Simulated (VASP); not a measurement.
TaRu: equation of state with PBEsol

Crystal: TaRu.

```
Ta Ru
1.0
     1.65412   -2.34161    0.00000
     1.65412    2.34161    0.00000
     0.00000    0.00000    4.16242
Ta Ru
1 1
Cartesian
  1.6541 0.0000 2.0812
  0.0000 0.0000 0.0000
```

The cell comes from a database or a generator and needn't be the stable form of this composition.

```
Program             : VASP 6.6.1
Task                : equation of state
Functional          : PBEsol
Potentials or basis : VASP PAW PBE potentials, release 64 (Ta_pv, Ru_pv)
Cutoff              : 520 eV
k mesh              : 10 × 10 × 7
Occupations         : fermi-dirac, width 0.05 eV
Spin                : no spin polarisation
```

```json
{
  "Equilibrium volume": "15.57 Å³/atom",
  "Bulk modulus at fixed shape and positions": "264 GPa",
  "Pressure derivative of the bulk modulus": "4.4"
}
```

Energy against volume, from the lowest point:
```csv
volume (Å³/atom),energy (meV/atom)
15.155,9.15
15.477,0.00
15.800,2.23
16.122,14.66
16.445,36.18
16.767,65.87
17.090,102.83
```

All runs of the series together: 5 min on 1 thread of Intel(R) Xeon(R) Platinum 8488C (Sapphire Rapids), on a shared host.

Caveat: the cell was scaled at fixed shape and fractional positions, which overstates the stiffness of a crystal with free parameters, most of all of layers and chains; the PAW data sets were made with another functional, which shifts forces and pressure a little. The run has no spin-orbit coupling, so splittings on Ta are missing.
